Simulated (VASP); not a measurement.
# SnAs (Fm-3m) in VASP: a series of runs

Runs on SnAs. Level: r2SCAN. Tasks: relaxation of the atoms, single point.

All numbers are computed with VASP 6.6.1; they aren't measurements. Logs are shortened: lines on timing, memory, paths and dates and some standing lists are left out, and cuts for length are marked.

### 1 The cell of the first run

Symmetry: Fm-3m, No. 225, cubic system. The conventional cell has a = 5.044 Å, b = 5.044 Å, c = 5.044 Å, α = 90.00°, β = 90.00°, γ = 90.00°. Within 3.3 Å of Sn (site symmetry m-3m) lie 6 As at 2.52 Å. Within 3.3 Å of As (site symmetry m-3m) lie 6 Sn at 2.52 Å.

### 2 Relaxation of the atoms, r2SCAN

Contents of POSCAR:

```
SnAs
1.0
    0.0000000000      2.5220913170      2.5220913170
    2.5220913170      0.0000000000      2.5220913170
    2.5220913170      2.5220913170      0.0000000000
Sn As
1 1
Direct
    0.0000000000      0.0000000000      0.0000000000
    0.5000000000      0.5000000000      0.5000000000
```

Contents of INCAR.step1:

```
ALGO = Normal
EDIFF = 1E-4
ENCUT = 520
GGA = PE
ISMEAR = -1
LASPH = T
LCHARG = F
LREAL = F
LWAVE = T
NELM = 100
PREC = Accurate
SIGMA = 0.05
```

Contents of INCAR.step2:

```
ALGO = Normal
EDIFF = 1E-6
EDIFFG = -0.01
ENCUT = 520
IBRION = 2
ISIF = 2
ISMEAR = -1
ISTART = 1
LASPH = T
LCHARG = F
LMIXTAU = T
LREAL = F
LWAVE = F
METAGGA = R2SCAN
NELM = 100
NSW = 50
PREC = Accurate
SIGMA = 0.05
```

Contents of KPOINTS:

```
k-points
0
Gamma
  11 11 11
```

Potentials or basis: VASP PAW PBE potentials, release 64 (Sn_d, As).

Launch:

```bash
$ cat potpaw_PBE.64/Sn_d/POTCAR potpaw_PBE.64/As/POTCAR > POTCAR
$ cp INCAR.step1 INCAR
$ mpirun -np 1 vasp_std > vasp.out
$ cp INCAR.step2 INCAR
$ mpirun -np 1 vasp_std > vasp.out
```

OUTCAR:

```text
EDIFF = 1E-6
   EDIFFG = -0.01
   ENCUT = 520
   IBRION = 2
   ISIF = 2
   ISMEAR = -1
   ISTART = 1
   LASPH = T
   LREAL = F
   METAGGA = R2SCAN
   NELM = 100
   NSW = 50
   PREC = Accurate

 ion  position               nearest neighbor table
   1  0.000  0.000  0.000-   2 2.52   2 2.52   2 2.52   2 2.52   2 2.52   2 2.52
   2  0.500  0.500  0.500-   1 2.52   1 2.52   1 2.52   1 2.52   1 2.52   1 2.52

  LATTYP: Found a face centered cubic cell.
 ALAT       =     5.0441826340

  Lattice vectors:

 A1 = (   0.0000000000,   2.5220913170,   2.5220913170)
 A2 = (   2.5220913170,   0.0000000000,   2.5220913170)
 A3 = (   2.5220913170,   2.5220913170,   0.0000000000)

Analysis of symmetry for initial positions (statically):
=====================================================================
 Subroutine PRICEL returns:
 Original cell was already a primitive cell.

 Routine SETGRP: Setting up the symmetry group for a
 face centered cubic supercell.

 Subroutine GETGRP returns: Found 48 space group operations
 (whereof 48 operations were pure point group operations)
 out of a pool of 48 trial point group operations.

The static configuration has the point symmetry O_h .

Analysis of symmetry for dynamics (positions and initial velocities):
=====================================================================
 Subroutine PRICEL returns:
 Original cell was already a primitive cell.

 Routine SETGRP: Setting up the symmetry group for a
 face centered cubic supercell.

 Subroutine GETGRP returns: Found 48 space group operations
 (whereof 48 operations were pure point group operations)
 out of a pool of 48 trial point group operations.

The dynamic configuration has the point symmetry O_h .

 Subroutine INISYM returns: Found 48 space group operations
 (whereof 48 operations are pure point group operations),
 and found     1 'primitive' translations

----------------------------------------------------------------------------------------

                                     Primitive cell

  volume of cell :      32.0858

  direct lattice vectors                    reciprocal lattice vectors
     0.000000000  2.522091317  2.522091317    -0.198248175  0.198248175  0.198248175
     2.522091317  0.000000000  2.522091317     0.198248175 -0.198248175  0.198248175
     2.522091317  2.522091317  0.000000000     0.198248175  0.198248175 -0.198248175

  length of vectors
     3.566775746  3.566775746  3.566775746     0.343375911  0.343375911  0.343375911

  position of ions in fractional coordinates (direct lattice)
     0.000000000  0.000000000  0.000000000
     0.500000000  0.500000000  0.500000000

  ion indices of the primitive-cell ions
   primitive index   ion index
                 1           1
                 2           2

----------------------------------------------------------------------------------------

 KPOINTS: k-points

Automatic generation of k-mesh.
 Grid dimensions read from file:
 generate k-points for:   11   11   11

 Generating k-lattice:

  Cartesian coordinates                     Fractional coordinates (reciprocal lattice)
    -0.018022561  0.018022561  0.018022561     0.090909091  0.000000000  0.000000000
     0.018022561 -0.018022561  0.018022561     0.000000000  0.090909091  0.000000000
     0.018022561  0.018022561 -0.018022561     0.000000000  0.000000000  0.090909091

  Length of vectors
     0.031215992  0.031215992  0.031215992

  Shift w.r.t. Gamma in fractional coordinates (k-lattice)
     0.000000000  0.000000000  0.000000000

 Subroutine IBZKPT returns following result:
 ===========================================

 Found     56 irreducible k-points:

 Following reciprocal coordinates:
            Coordinates               Weight
  0.000000  0.000000  0.000000      1.000000
  0.090909  0.000000  0.000000      8.000000
  0.181818  0.000000  0.000000      8.000000
  0.272727  0.000000  0.000000      8.000000
  0.363636  0.000000  0.000000      8.000000
  0.454545  0.000000  0.000000      8.000000
[... 16 lines left out ...]
 -0.272727  0.181818  0.000000     24.000000
 -0.181818  0.181818  0.000000     12.000000
 [... further k-points ...]
   k-points           NKPTS =     56   k-points in BZ     NKDIM =     56   number of bands    NBANDS=     13
   number of dos      NEDOS =    301   number of ions     NIONS =      2
   total plane-waves  NPLWV =  21952
   dimension x,y,z NGX =    28 NGY =   28 NGZ =   28
   dimension x,y,z NGXF=    56 NGYF=   56 NGZF=   56
   ions per type =               1   1
   NGX,Y,Z   is equivalent  to a cutoff of  13.05, 13.05, 13.05 a.u.
   NGXF,Y,Z  is equivalent  to a cutoff of  26.10, 26.10, 26.10 a.u.
 SYSTEM =  unknown system
   PREC   = accura    normal or accurate (medium, high low for compatibility)
   ISTART =      1    job   : 0-new  1-cont  2-samecut
   ICHARG =      0    charge: 1-file 2-atom 10-const
   ISPIN  =      1    spin polarized calculation?
   LNONCOLLINEAR =      F non collinear calculations
   LSORBIT =      F    spin-orbit coupling
   LASPH  =      T    aspherical Exc in radial PAW
   ENCUT  =  520.0 eV  38.22 Ry    6.18 a.u.   6.63  6.63  6.63*2*pi/ulx,y,z
   NELM   =    100;   NELMIN=  2; NELMDL=  0     # of ELM steps
   EDIFF  = 0.1E-05   stopping-criterion for ELM
   LREAL  =      F    real-space projection
   EDIFFG = -.1E-01   stopping-criterion for IOM
   NSW    =     50    number of steps for IOM
   IBRION =      2    ionic relax: 0-MD 1-quasi-New 2-CG
   NFREE  =      1    steps in history (QN), initial steepest desc. (CG)
   ISIF   =      2    stress and relaxation
   ISYM   =      2    0-nonsym 1-usesym 2-fastsym
   POTIM  = 0.5000    time-step for ionic-motion
   TEBEG  =    0.0;   TEEND  =   0.0 temperature during run
   PSTRESS=    0.0 pullay stress
   NELECT =      19.0000    total number of electrons
   NUPDOWN=      -1.0000    fix difference up-down
   EMIN   =  10.00;   EMAX   =-10.00  energy-range for DOS
   EFERMI =   0.00;   METHOD = LEGACY
   ISMEAR =    -1;   SIGMA  =   0.05  broadening in eV -4-tet -1-fermi 0-gaus
   EFERMI_NEDOS =   21; number of points for ismear=-14 and -15
   IALGO  =     38    algorithm
   IMIX   =      4    mixing-type and parameters
     AMIX     =   0.40;   BMIX     =  1.00
     AMIX_MAG =   1.60;   BMIX_MAG =  1.00
  volume/ion in A,a.u.               =      16.04       108.26
  Fermi-wavevector in a.u.,A,eV,Ry     =   1.374744  2.597890 25.713944  1.889922
  Thomas-Fermi vector in A             =   2.500143
   LORBIT       =      0    0 simple, 1 ext, 2 COOP (PROOUT), +10 PAW based schemes
   METAGGA = R2SCAN    functional components
   LHFCALC =     F    Hartree Fock is set to
   AEXX    =    0.0000 exact exchange contribution
   IVDW    =     0    specifies the selected vdW correction
   LEPSILON=     F    determine dielectric tensor
   LRPA    =     F    only Hartree local field effects (RPA)
 conjugate gradient relaxation of ions
 non-spin polarized calculation
  energy-cutoff  :      520.00
  volume of cell :       32.09
 maximum number of plane-waves:       889
   NGX = 13   NGY = 13   NGZ = 13

 number of electron      19.0000001 magnetization

 Free energy of the ion-electron system (eV)
  ---------------------------------------------------
  ext. energy  EPLUGINS =         0.00000000
  ---------------------------------------------------
  free energy    TOTEN  =       -37.16870130 eV

  energy without entropy =      -37.16410626  energy(sigma->0) =      -37.16640378

 E-fermi :  13.0237     XC(G=0): -12.9872

 val. band max:       13.0106707864   @ k =  -0.2727   0.3636   0.0909
 cond. band min:      13.0807870153   @ k =  -0.4545   0.3636   0.1818
 fundamental gap:      0.0701162289
 Fermi energy:        13.0237276969

 k-point     1 :       0.0000    0.0000    0.0000
  band No.  band energies     occupation
      1     -10.4284      2.00000
      2     -10.4284      2.00000
      3     -10.3781      2.00000
      4     -10.3781      2.00000
      5     -10.3781      2.00000
      6      -5.1225      2.00000
      7      10.6017      2.00000
      8      10.6017      2.00000
      9      10.6017      2.00000
     10      13.7996      0.00000
     11      18.7533      0.00000
     12      18.7533      0.00000
     13      18.7533      0.00000

 k-point     2 :       0.0909    0.0000    0.0000
  band No.  band energies     occupation
      1     -10.4338      2.00000
      2     -10.4338      2.00000
      3     -10.3782      2.00000
      4     -10.3721      2.00000
      5     -10.3721      2.00000
      6      -4.9716      2.00000
      7       9.3243      2.00000
      8      10.6181      2.00000
      9      10.6181      2.00000
     10      14.6830      0.00000
     11      18.0824      0.00000
     12      18.6663      0.00000
     13      18.6663      0.00000

 k-point     3 :       0.1818    0.0000    0.0000
  band No.  band energies     occupation
      1     -10.4510      2.00000
      2     -10.4510      2.00000
      3     -10.3791      2.00000
      4     -10.3530      2.00000
      5     -10.3530      2.00000
      6      -4.5206      2.00000
      7       7.1280      2.00000
      8      10.6859      2.00000
      9      10.6859      2.00000
     10      15.1868      0.00000
     11      17.2923      0.00000
     12      17.2923      0.00000
     13      18.0943      0.00000
[... 305 lines left out ...]
 k-point    23 :      -0.2727    0.1818    0.0000
  band No.  band energies     occupation
      1     -10.5084      2.00000
      2     -10.4941      2.00000
      3     -10.3655      2.00000
      4     -10.3123      2.00000
      5     -10.3108      2.00000
      6      -2.5927      2.00000
      7       3.8198      2.00000
      8       7.2118      2.00000
      9      11.2054      2.00000
     10      13.7027      0.00000
     11      15.0088      0.00000
     12      17.3335      0.00000
     13      19.4026      0.00000

 k-point    24 :      -0.1818    0.1818    0.0000
  band No.  band energies     occupation
      1     -10.4860      2.00000
      2     -10.4759      2.00000
      3     -10.3738      2.00000
      4     -10.3344      2.00000
      5     -10.3183      2.00000
      6      -3.5142      2.00000
      7       5.3758      2.00000
      8       7.8037      2.00000
      9      11.7618      2.00000
     10      14.8355      0.00000
     11      14.9021      0.00000
     12      17.3548      0.00000
     13      17.9762      0.00000

 [... further k-points ...]

------------------------ aborting loop because EDIFF is reached ----------------------------------------

  FORCE on cell =-STRESS in cart. coord.  units (eV):
  Direction    XX          YY          ZZ          XY          YZ          ZX
  --------------------------------------------------------------------------------------
  -------------------------------------------------------------------------------------
  Total       14.3424643     14.3424643     14.3424643     -0.0000000     -0.0000000      0.0000000
  in kB      716.1795971    716.1795971    716.1795971     -0.0000000     -0.0000000      0.0000000
  external PRESSURE =     716.1795971 kB  Pullay stress =       0.0000000 kB

 VOLUME and BASIS-vectors are now :
 -----------------------------------------------------------------------------
  energy-cutoff  :      520.00
  volume of cell :       32.09
      direct lattice vectors                 reciprocal lattice vectors
     0.000000000  2.522091317  2.522091317    -0.198248175  0.198248175  0.198248175
     2.522091317  0.000000000  2.522091317     0.198248175 -0.198248175  0.198248175
     2.522091317  2.522091317  0.000000000     0.198248175  0.198248175 -0.198248175

 POSITION                                       TOTAL-FORCE (eV/Angst)
 -----------------------------------------------------------------------------------
      0.00000      0.00000      0.00000         0.000000     -0.000000     -0.000000
      2.52209      2.52209      2.52209        -0.000000      0.000000      0.000000
 -----------------------------------------------------------------------------------
    total drift:                               -0.000000      0.000000      0.000000

  FREE ENERGIE OF THE ION-ELECTRON SYSTEM (eV)
  ---------------------------------------------------
  free  energy   TOTEN  =       -37.1687013029 eV

  energy  without entropy=      -37.1641062553  energy(sigma->0) =      -37.16640378

 reached required accuracy - stopping structural energy minimisation
```

Run time: 38 s. Hardware: 1 thread of Intel Xeon 6975P-C (Granite Rapids), shared host; peak memory 0.17 GiB.

What came out:

| Quantity | Value |
| --- | --- |
| Free energy | -37.1687 eV |
| Pressure after relaxing | 71.6 GPa |
| Band gap on the k mesh | zero (an odd number of electrons rules out a gap without spin polarisation) |

Final structure:
```xyz
2
Lattice="0.0000 2.5221 2.5221 2.5221 0.0000 2.5221 2.5221 2.5221 0.0000" Properties=species:S:1:pos:R:3 pbc="T T T"
Sn    0.0000    0.0000    0.0000
As    2.5221    2.5221    2.5221
```

Caveat: the relaxation stopped at its first step, so nothing moved; the PAW data sets were made with another functional, which shifts forces and pressure a little; spin-orbit coupling is left out, which moves the levels of the heavy elements; an odd number of electrons without spin polarisation forces a metal; a magnetic or distorted state may lie lower.

### 3 Single point, r2SCAN

This run uses another cell than the first one, of 22.92 Å³/atom.

Contents of POSCAR:

```
SnAs
1.0
    0.0000000000      2.8405000000      2.8405000000
    2.8405000000      0.0000000000      2.8405000000
    2.8405000000      2.8405000000      0.0000000000
Sn As
1 1
Direct
    0.0000000000      0.0000000000      0.0000000000
    0.5000000000      0.5000000000      0.5000000000
```

Contents of INCAR.step1:

```
PREC = Accurate
ENCUT = 550
ISMEAR = -1
SIGMA = 0.05
LREAL = False
LASPH = True
NELM = 120
NBANDS = 16
GGA = PE
ALGO = Normal
EDIFF = 1E-5
LWAVE = True
LCHARG = False
GGA_COMPAT = False
```

Contents of INCAR.step2:

```
PREC = Accurate
ENCUT = 550
EDIFF = 1E-6
ISMEAR = -1
SIGMA = 0.05
LREAL = False
LASPH = True
NELM = 120
ALGO = Normal
ISIF = 2
LWAVE = False
LCHARG = False
METAGGA = R2SCAN
LMIXTAU = True
NBANDS = 16
ISTART = 1
GGA_COMPAT = False
```

Contents of KPOINTS:

```
Automatic mesh
0
Gamma
  11 11 11
```

Potentials or basis: VASP PAW PBE potentials, release 64 (Sn_d, As).

Launch:

```bash
$ cat potpaw_PBE.64/Sn_d/POTCAR potpaw_PBE.64/As/POTCAR > POTCAR
$ cp INCAR.step1 INCAR
$ mpirun -np 1 vasp_std > vasp.out
$ cp INCAR.step2 INCAR
$ mpirun -np 1 vasp_std > vasp.out
```

Run time: 2.6 min. Hardware: 1 thread of Intel Xeon (Emerald Rapids), shared host; peak memory 0.21 GiB.

Results (log left out):

- Free energy: -39.5453 eV
- Pressure: 2.9 GPa
- Band gap on the k mesh: zero (an odd number of electrons rules out a gap without spin polarisation)

Levels at points of the mesh, in eV from the Fermi level:
```csv
k point,band 7,band 8,band 9,band 10,band 11,band 12,band 13,band 14
"(0.00, 0.00, 0.00)",-2.41,-1.44,-1.44,-1.44,5.79,5.79,5.79,6.26
```

Caveat: the PAW data sets were made with another functional, which shifts forces and pressure a little; spin-orbit coupling is left out, which moves the levels of the heavy elements; an odd number of electrons without spin polarisation forces a metal; a magnetic or distorted state may lie lower.

The gap in the log of VASP goes by the Fermi energy; the results here count the filled bands.